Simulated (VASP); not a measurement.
# InAu4 (a cell with a defect) in VASP: notebook

Runs on InAu4 (a cell with a defect). Level: PBE. Tasks: single point.

All numbers are computed with VASP 6.6.1; they aren't measurements. Logs are shortened: lines on timing, memory, paths and dates and some standing lists are left out, and cuts for length are marked.

**1. The crystal as given**

The cell holds a defect, 15 atoms: a = 5.880 Å, b = 9.519 Å, c = 5.182 Å, α = 90.00°, β = 90.00°, γ = 90.00°.

**2. Single point, PBE**

Input file INCAR:

```
SYSTEM = InAu4
  PREC = Accurate
  ENCUT = 520
  EDIFF = 1E-6
  ISMEAR = -1
  SIGMA = 0.1
  LREAL = Auto
  LASPH = .TRUE.
  NELM = 100
  ALGO = Fast
  ISIF = 2
  LWAVE = .FALSE.
  LCHARG = .TRUE.
  GGA = PE
  LELF = .TRUE.
  LVHAR = .TRUE.
  NBANDS = 98
```

Input file KPOINTS:

```
regular mesh
0
G
  3 2 3
  0 0 0
```

Input file POSCAR:

```
InAu4
1.0
    5.8804170000      0.0000000000      0.0000000000
    0.0000000000      9.5185740000      0.0000000000
    0.0000000000      0.0000000000      5.1824680000
Au In
12 3
Direct
   -0.0792435298      0.1846042275      0.7364477697
    0.4815842142      0.1050247653      0.4588977684
    0.1552262365     -0.0703165201      0.7355476194
    0.6144838028     -0.0088439718      0.9550544258
    0.8000670701      0.3014637487      0.2471640925
    0.3712607456      0.2441606274     -0.0377995580
    0.0078416208      0.6512136167      0.5472348310
    0.5775850590      0.5599458490      0.2765176746
    0.1442572865      0.5070385543      1.0117637002
    0.7030214014      0.4471248529      0.7695321997
    0.8834883649      0.7574679779      0.0595283946
    0.3421667205      0.8150907899      0.2591053143
    0.0239149707      0.0426373740      0.2443966851
    0.2345136408      0.3773345671      0.4897737912
    0.4882073839      0.7105566443      0.7507594837
```

Potentials or basis: VASP PAW PBE potentials, release 64 (Au, In_d).

Command:

```sh
cat potpaw_PBE.64/Au/POTCAR potpaw_PBE.64/In_d/POTCAR > POTCAR
mpirun -np 1 vasp_std > vasp.out
```

OUTCAR:

```text
SYSTEM = InAu4
   PREC = Accurate
   ENCUT = 520
   EDIFF = 1E-6
   ISMEAR = -1
   LREAL = Auto
   LASPH = .TRUE.
   NELM = 100
   ISIF = 2
   GGA = PE

 ion  position               nearest neighbor table
   1  0.921  0.185  0.736-   3 2.79  10 2.81   4 2.81   5 2.86  14 2.90  13 2.95   6 2.95   5 2.96
                            13 3.02   2 3.05   6 3.48
   2  0.482  0.105  0.459-   5 2.86   4 2.90   3 2.92   4 2.93   6 2.97  13 2.97  14 2.98   6 3.00
                             1 3.05  12 3.06  13 3.43
   3  0.155  0.930  0.736-   1 2.79  11 2.84  15 2.86  13 2.87  12 2.91   2 2.92  13 2.95   7 2.95
                             4 2.99  12 3.12   4 3.43   6 3.46
   4  0.614  0.991  0.955-  11 2.78   6 2.80  12 2.80   1 2.81  13 2.88   2 2.90   2 2.93  15 2.97
                             3 2.99   3 3.43   5 3.49  13 3.81
   5  0.800  0.301  0.247-   8 2.79  13 2.79   1 2.86   2 2.86  10 2.89  14 2.94   1 2.96   6 2.97
                             9 3.07  10 3.09   4 3.49  14 3.63
   6  0.371  0.244  0.962-   4 2.80   9 2.85  14 2.87  10 2.92   1 2.95   2 2.97   5 2.97   2 3.00
                            14 3.12  13 3.16   3 3.46   1 3.48
   7  0.008  0.651  0.547-  11 2.82  10 2.88   9 2.88  12 2.92  11 2.93  14 2.94   3 2.95   8 3.02
                            15 3.07   9 3.20  15 3.28
   8  0.578  0.560  0.277-   5 2.79  12 2.80  11 2.83  10 2.87  14 2.88  15 2.89  10 2.93   9 2.94
                             7 3.02  15 3.12
   9  0.144  0.507  0.012-  14 2.82  11 2.85   6 2.85   7 2.88   8 2.94  10 2.94  14 3.02   5 3.07
                            15 3.11   7 3.20  12 3.41  10 3.56
  10  0.703  0.447  0.770-  15 2.81   1 2.81   8 2.87   7 2.88   5 2.89   6 2.92   8 2.93   9 2.94
                             5 3.09  14 3.18  11 3.48  14 3.51   9 3.56
  11  0.883  0.757  0.060-   4 2.78   7 2.82   8 2.83   3 2.84   9 2.85  15 2.86   7 2.93  12 2.94
                            13 2.99  12 3.39  10 3.48
  12  0.342  0.815  0.259-   8 2.80   4 2.80  13 2.86  15 2.87   3 2.91   7 2.92  11 2.94  15 2.94
                             2 3.06   3 3.12  11 3.39   9 3.41
  13  0.024  0.043  0.244-   5 2.79  12 2.86   3 2.87   4 2.88   1 2.95   3 2.95   2 2.97  11 2.99
                             1 3.02   6 3.16   2 3.43  14 3.65   4 3.81
  14  0.235  0.377  0.490-   9 2.82   6 2.87   8 2.88   1 2.90   5 2.94   7 2.94   2 2.98   9 3.02
                             6 3.12  10 3.18  10 3.51   5 3.63  13 3.65  15 3.76
  15  0.488  0.711  0.751-  10 2.81  11 2.86   3 2.86  12 2.87   8 2.89  12 2.94   4 2.97   7 3.07
                             9 3.11   8 3.12   7 3.28  14 3.76

  LATTYP: Found a simple orthorhombic cell.
 ALAT       =     5.1824680000
 B/A-ratio  =     1.1346750236
 C/A-ratio  =     1.8366874624

  Lattice vectors:

 A1 = (   0.0000000000,   0.0000000000,   5.1824680000)
 A2 = (   5.8804170000,   0.0000000000,   0.0000000000)
 A3 = (   0.0000000000,   9.5185740000,   0.0000000000)

Analysis of symmetry for initial positions (statically):
=====================================================================
 Subroutine PRICEL returns:
 Original cell was already a primitive cell.

 Routine SETGRP: Setting up the symmetry group for a
 simple orthorhombic supercell.

 Subroutine GETGRP returns: Found  1 space group operations
 (whereof  1 operations were pure point group operations)
 out of a pool of  8 trial point group operations.

The static configuration has the point symmetry C_1 .

Analysis of symmetry for dynamics (positions and initial velocities):
=====================================================================
 Subroutine PRICEL returns:
 Original cell was already a primitive cell.

 Routine SETGRP: Setting up the symmetry group for a
 simple orthorhombic supercell.

 Subroutine GETGRP returns: Found  1 space group operations
 (whereof  1 operations were pure point group operations)
 out of a pool of  8 trial point group operations.

The dynamic configuration has the point symmetry C_1 .

 Subroutine INISYM returns: Found  1 space group operations
 (whereof  1 operations are pure point group operations),
 and found     1 'primitive' translations

----------------------------------------------------------------------------------------

                                     Primitive cell

  volume of cell :     290.0792

  direct lattice vectors                    reciprocal lattice vectors
     5.880417000  0.000000000  0.000000000     0.170055967  0.000000000  0.000000000
     0.000000000  9.518574000  0.000000000     0.000000000  0.105057753  0.000000000
[... 66 lines left out ...]
 Following reciprocal coordinates:
            Coordinates               Weight
  0.000000  0.000000  0.000000      1.000000
  0.333333  0.000000  0.000000      2.000000
  0.000000  0.500000  0.000000      1.000000
  0.333333  0.500000  0.000000      2.000000
  0.000000  0.000000  0.333333      2.000000
  0.333333  0.000000  0.333333      2.000000
 -0.333333  0.000000  0.333333      2.000000
  0.000000  0.500000  0.333333      2.000000
  0.333333  0.500000  0.333333      2.000000
 -0.333333  0.500000  0.333333      2.000000
   k-points           NKPTS =     10   k-points in BZ     NKDIM =     10   number of bands    NBANDS=     98
   number of dos      NEDOS =    301   number of ions     NIONS =     15
   total plane-waves  NPLWV = 138240
   dimension x,y,z NGX =    48 NGY =   72 NGZ =   40
   dimension x,y,z NGXF=    96 NGYF=  144 NGZF=   80
   ions per type =              12   3
   NGX,Y,Z   is equivalent  to a cutoff of  13.57, 12.58, 12.83 a.u.
   NGXF,Y,Z  is equivalent  to a cutoff of  27.14, 25.15, 25.66 a.u.
 SYSTEM =  InAu4
   PREC   = accura    normal or accurate (medium, high low for compatibility)
   ISTART =      0    job   : 0-new  1-cont  2-samecut
   ICHARG =      2    charge: 1-file 2-atom 10-const
   ISPIN  =      1    spin polarized calculation?
   LNONCOLLINEAR =      F non collinear calculations
   LSORBIT =      F    spin-orbit coupling
   LASPH  =      T    aspherical Exc in radial PAW
   ENCUT  =  520.0 eV  38.22 Ry    6.18 a.u.  10.93 17.70  9.64*2*pi/ulx,y,z
   NELM   =    100;   NELMIN=  2; NELMDL= -5     # of ELM steps
   EDIFF  = 0.1E-05   stopping-criterion for ELM
   LREAL  =      T    real-space projection
   EDIFFG = 0.1E-04   stopping-criterion for IOM
   NSW    =      0    number of steps for IOM
   IBRION =     -1    ionic relax: 0-MD 1-quasi-New 2-CG
   NFREE  =      0    steps in history (QN), initial steepest desc. (CG)
   ISIF   =      2    stress and relaxation
   ISYM   =      2    0-nonsym 1-usesym 2-fastsym
   POTIM  = 0.5000    time-step for ionic-motion
   TEBEG  =    0.0;   TEEND  =   0.0 temperature during run
   PSTRESS=    0.0 pullay stress
   NELECT =     171.0000    total number of electrons
   NUPDOWN=      -1.0000    fix difference up-down
   EMIN   =  10.00;   EMAX   =-10.00  energy-range for DOS
   EFERMI =   0.00;   METHOD = LEGACY
   ISMEAR =    -1;   SIGMA  =   0.10  broadening in eV -4-tet -1-fermi 0-gaus
   EFERMI_NEDOS =   21; number of points for ismear=-14 and -15
   IALGO  =     68    algorithm
   IMIX   =      4    mixing-type and parameters
     AMIX     =   0.40;   BMIX     =  1.00
     AMIX_MAG =   1.60;   BMIX_MAG =  1.00
  volume/ion in A,a.u.               =      19.34       130.50
  Fermi-wavevector in a.u.,A,eV,Ry     =   1.372676  2.593981 25.636627  1.884239
  Thomas-Fermi vector in A             =   2.498261
   LORBIT       =      0    0 simple, 1 ext, 2 COOP (PROOUT), +10 PAW based schemes
   GGA     = PE    functional components
   LHFCALC =     F    Hartree Fock is set to
   AEXX    =    0.0000 exact exchange contribution
   IVDW    =     0    specifies the selected vdW correction
   LEPSILON=     F    determine dielectric tensor
   LRPA    =     F    only Hartree local field effects (RPA)
 non-spin polarized calculation
 RMM-DIIS sequential band-by-band and
  energy-cutoff  :      520.00
  volume of cell :      290.08
 maximum number of plane-waves:      7829
 NGX is ok and might be reduce to    48
   NGX = 21   NGY = 35   NGZ = 19

 number of electron     170.9999997 magnetization

 Free energy of the ion-electron system (eV)
  ---------------------------------------------------
  ext. energy  EPLUGINS =         0.00000000
  ---------------------------------------------------
  free energy    TOTEN  =       -47.16984600 eV

  energy without entropy =      -46.99862991  energy(sigma->0) =      -47.08423796

 E-fermi :   8.5668     XC(G=0): -11.8801

 val. band max:        8.5591856171   @ k =   0.0000   0.5000   0.0000
 cond. band min:       8.6301534790   @ k =  -0.3333   0.5000   0.3333
 fundamental gap:      0.0709678619
 Fermi energy:         8.5667580866

 k-point     1 :       0.0000    0.0000    0.0000
  band No.  band energies     occupation
      1      -6.1938      2.00000
      2      -6.1788      2.00000
      3      -6.1656      2.00000
      4      -6.1596      2.00000
      5      -6.1469      2.00000
      6      -6.1442      2.00000
[... 989 lines left out ...]
     96      13.6395      0.00000
     97      14.0077      0.00000
 [bands above 97 left out]

------------------------ aborting loop because EDIFF is reached ----------------------------------------

  FORCE on cell =-STRESS in cart. coord.  units (eV):
  Direction    XX          YY          ZZ          XY          YZ          ZX
  --------------------------------------------------------------------------------------
  -------------------------------------------------------------------------------------
  Total        0.9371462      2.4451642      3.4173863     -2.7737391     -0.1321627      1.4027681
  in kB        5.1760837     13.5052292     18.8750456    -15.3200278     -0.7299662      7.7478252
  external PRESSURE =      12.5187862 kB  Pullay stress =       0.0000000 kB

 VOLUME and BASIS-vectors are now :
 -----------------------------------------------------------------------------
  energy-cutoff  :      520.00
  volume of cell :      290.08
      direct lattice vectors                 reciprocal lattice vectors
     5.880417000  0.000000000  0.000000000     0.170055967  0.000000000  0.000000000
     0.000000000  9.518574000  0.000000000     0.000000000  0.105057753  0.000000000
     0.000000000  0.000000000  5.182468000     0.000000000  0.000000000  0.192958258

 POSITION                                       TOTAL-FORCE (eV/Angst)
 -----------------------------------------------------------------------------------
      5.41443      1.75717      3.81662        -0.005059     -0.012446      0.024828
      2.83192      0.99969      2.37822        -0.020114      0.024264     -0.023553
      0.91279      8.84926      3.81195        -0.009289     -0.015763     -0.013070
      3.61342      9.43439      4.94954        -0.003029     -0.014288     -0.011398
      4.70473      2.86951      1.28092        -0.038757      0.007611     -0.056824
      2.18317      2.32406      4.98657        -0.022143      0.027838      0.025575
      0.04611      6.19863      2.83603         0.025545     -0.018851     -0.015621
      3.39644      5.32989      1.43304        -0.009805      0.019044     -0.037673
      0.84829      4.82628      0.06096        -0.031368      0.037103      0.037759
      4.13406      4.25599      3.98808         0.004022     -0.008490      0.005966
      5.19528      7.21002      0.30850         0.022954      0.003751     -0.037827
      2.01208      7.75850      1.34280         0.010953      0.015318      0.018303
      0.14063      0.40585      1.26658         0.001872     -0.002405     -0.003355
      1.37904      3.59169      2.53824         0.110295     -0.047982      0.092532
      2.87086      6.76349      3.89079        -0.036077     -0.014704     -0.005642
 -----------------------------------------------------------------------------------
    total drift:                               -0.028266      0.014663     -0.012083

  FREE ENERGIE OF THE ION-ELECTRON SYSTEM (eV)
  ---------------------------------------------------
  free  energy   TOTEN  =       -47.1698459975 eV

  energy  without entropy=      -46.9986299143  energy(sigma->0) =      -47.08423796
```

It took 5.3 min on 1 thread of Intel Xeon 6975P-C (Granite Rapids), shared host; peak memory 0.45 GiB.

Results:

* Free energy: -47.1698 eV
* Pressure: 1.3 GPa
* Largest force: 0.152 eV/Å
* Band gap on the k mesh: none (metal or under the smearing width)

Forces on the atoms (eV/Å):
```
Au  -0.005 -0.012  0.025
Au  -0.020  0.024 -0.024
Au  -0.009 -0.016 -0.013
Au  -0.003 -0.014 -0.011
Au  -0.039  0.008 -0.057
Au  -0.022  0.028  0.026
Au   0.026 -0.019 -0.016
Au  -0.010  0.019 -0.038
Au  -0.031  0.037  0.038
Au   0.004 -0.008  0.006
Au   0.023  0.004 -0.038
Au   0.011  0.015  0.018
In   0.002 -0.002 -0.003
In   0.110 -0.048  0.093
In  -0.036 -0.015 -0.006
```

Stress tensor (GPa, compression positive):
```
 0.52 -1.53  0.77
-1.53  1.35 -0.07
 0.77 -0.07  1.89
```

Caveat: the k mesh is coarse (spacing up to 0.40 Å⁻¹), so the values aren't converged. The run has no spin-orbit coupling, so splittings on Au are missing.

**3. Single point, PBE**

Input file INCAR:

```
  PREC = Accurate
  ENCUT = 520
  EDIFF = 1E-6
  ISMEAR = -1
  SIGMA = 0.1
  LREAL = Auto
  LASPH = T
  NELM = 100
  ALGO = Fast
  ISIF = 2
  LWAVE = F
  LCHARG = T
  GGA = PE
  LELF = T
  LVHAR = T
  NBANDS = 98
```

Input file KPOINTS:

```
Automatic mesh
0
Gamma
  3 2 3
```

Input file POSCAR:

```
InAu4
1.0
    5.8804170000      0.0000000000      0.0000000000
    0.0000000000      9.5185740000      0.0000000000
    0.0000000000      0.0000000000      5.1824680000
Au In
12 3
Direct
   -0.0744081585      0.2259155626      0.6966481993
    0.4612553838      0.0419282342      0.4401489792
    0.1454966544     -0.0304497291      0.8288122570
    0.6374607447      0.0141735516      0.9318708770
    0.7188272532      0.2645421468      0.2160304704
    0.2719764602      0.2249803384      0.0616845102
    0.0464441552      0.7094456586      0.5984280077
    0.5488804620      0.5213147474      0.3495315359
    0.3049880646      0.4930970753      0.8430255623
    0.7927891848      0.4889963560      0.8488426750
    0.8380400574      0.7466233913      0.1137386666
    0.3325789651      0.7676031095      0.1584567430
   -0.0283638048      0.0061523922      0.3359825859
    0.0740149891      0.4504385846      0.3405230867
    0.5554029587      0.7628639542      0.6547837826
```

Potentials or basis: VASP PAW PBE potentials, release 64 (Au, In_d).

Command:

```sh
cat potpaw_PBE.64/Au/POTCAR potpaw_PBE.64/In_d/POTCAR > POTCAR
mpirun -np 1 vasp_std > vasp.out
```

Wall time 6.3 min (1 thread of Intel Xeon 6975P-C (Granite Rapids), shared host); peak memory 0.45 GiB.

Results (log left out):

```yaml
Free_energy: -46.9291 eV
Pressure: 3.0 GPa
Largest_force: 0.051 eV/Å
Band_gap_on_the_k_mesh: none (metal or under the smearing width)
```

Forces on the atoms (eV/Å):
```
Au  -0.010  0.011  0.005
Au   0.015 -0.001 -0.025
Au   0.015  0.007  0.012
Au  -0.015 -0.011  0.015
Au  -0.018 -0.002  0.004
Au   0.030 -0.041  0.000
Au  -0.004  0.008  0.006
Au   0.015 -0.006 -0.008
Au   0.006 -0.007  0.002
Au   0.001 -0.017 -0.007
Au  -0.015  0.011  0.008
Au   0.008  0.012 -0.003
In  -0.011  0.003 -0.002
In  -0.012  0.005 -0.006
In  -0.005  0.027  0.000
```

Stress tensor (GPa, compression positive):
```
 1.84 -0.46  0.75
-0.46  3.30  0.99
 0.75  0.99  3.75
```

Levels at points of the mesh, in eV from the Fermi level:
```
           k point  band 83  band 84  band 85  band 86  band 87  band 88  band 89  band 90
(0.00, 0.00, 0.00)    -0.68    -0.51    -0.44    -0.31     0.00     0.32     0.46     1.50
(0.00, 0.50, 0.00)    -0.84    -0.79    -0.57    -0.47     0.18     1.23     1.67     2.01
```

Caveat: the k mesh is coarse (spacing up to 0.40 Å⁻¹), so the values aren't converged. The run has no spin-orbit coupling, so splittings on Au are missing.

**4. Single point, PBE**

Input file INCAR:

```
ALGO = Fast ; EDIFF = 1E-6
ENCUT = 520 ; GGA = PE
ISIF = 2 ; ISMEAR = -1
LASPH = True ; LCHARG = False
LREAL = Auto ; LWAVE = False
NBANDS = 98 ; NELM = 100
PREC = Accurate ; SIGMA = 0.1
```

Input file KPOINTS:

```
k-points
0
Gamma
  3 2 3
```

Input file POSCAR:

```
InAu4
1.0
    5.8804170000      0.0000000000      0.0000000000
    0.0000000000      9.5185740000      0.0000000000
    0.0000000000      0.0000000000      5.1824680000
Au In
12 3
Direct
    0.0001499894      0.2500432313      0.6719667155
    0.5001723517      0.0078866855      0.3446220990
    0.2558372986      0.0079872258      0.8341147500
    0.7445257709      0.0080020390      0.8341880741
    0.7417249491      0.2500537370      0.1665233630
    0.2586257063      0.2500522662      0.1663248090
    0.0001180188      0.7500574141      0.6565204069
    0.5001422518      0.4922275122      0.3445522481
    0.2557986959      0.4921156257      0.8340734569
    0.7444917597      0.4920831629      0.8341207317
    0.7534287109      0.7500387138      0.1582506636
    0.2468722881      0.7500511106      0.1582406298
    0.0001894423      0.0046309458      0.3348176969
    0.0001663147      0.4954673883      0.3348024532
    0.5001478637      0.7500507954      0.6599733949
```

Command:

```sh
cat potpaw_PBE.64/Au/POTCAR potpaw_PBE.64/In_d/POTCAR > POTCAR
mpirun -np 1 vasp_std > vasp.out
```

Wall time 5.4 min (1 thread of Intel Xeon 6975P-C (Granite Rapids), shared host); peak memory 0.46 GiB.

It converged, with:

- Free energy: -47.2124 eV
- Pressure: 0.9 GPa
- Largest force: 0.023 eV/Å
- Band gap on the k mesh: none (metal or under the smearing width)

Forces on the atoms (eV/Å):
```
Au   0.000  0.000 -0.003
Au   0.000  0.002 -0.006
Au   0.003  0.000 -0.004
Au  -0.004 -0.001 -0.004
Au  -0.003  0.000 -0.004
Au   0.004  0.000 -0.004
Au   0.000  0.000  0.003
Au   0.000 -0.002 -0.006
Au   0.003  0.001 -0.004
Au  -0.004  0.001 -0.004
Au  -0.001  0.000 -0.004
Au   0.001  0.000 -0.004
In  -0.002 -0.010  0.021
In   0.000  0.008  0.017
In   0.004  0.001  0.006
```

Stress tensor (GPa, compression positive):
```
1.53 0.00 0.00
0.00 1.09 0.00
0.00 0.00 0.02
```

Levels at points of the mesh, in eV from the Fermi level:
```tsv
k point	band 83	band 84	band 85	band 86	band 87	band 88	band 89	band 90
(0.00, 0.00, 0.00)	-0.72	-0.55	-0.26	-0.16	-0.04	0.30	0.35	1.54
(0.00, 0.50, 0.00)	-0.78	-0.70	-0.41	-0.40	0.32	1.62	1.75	2.33
```

Caveat: the k mesh is coarse (spacing up to 0.40 Å⁻¹), so the values aren't converged. The run has no spin-orbit coupling, so splittings on Au are missing.
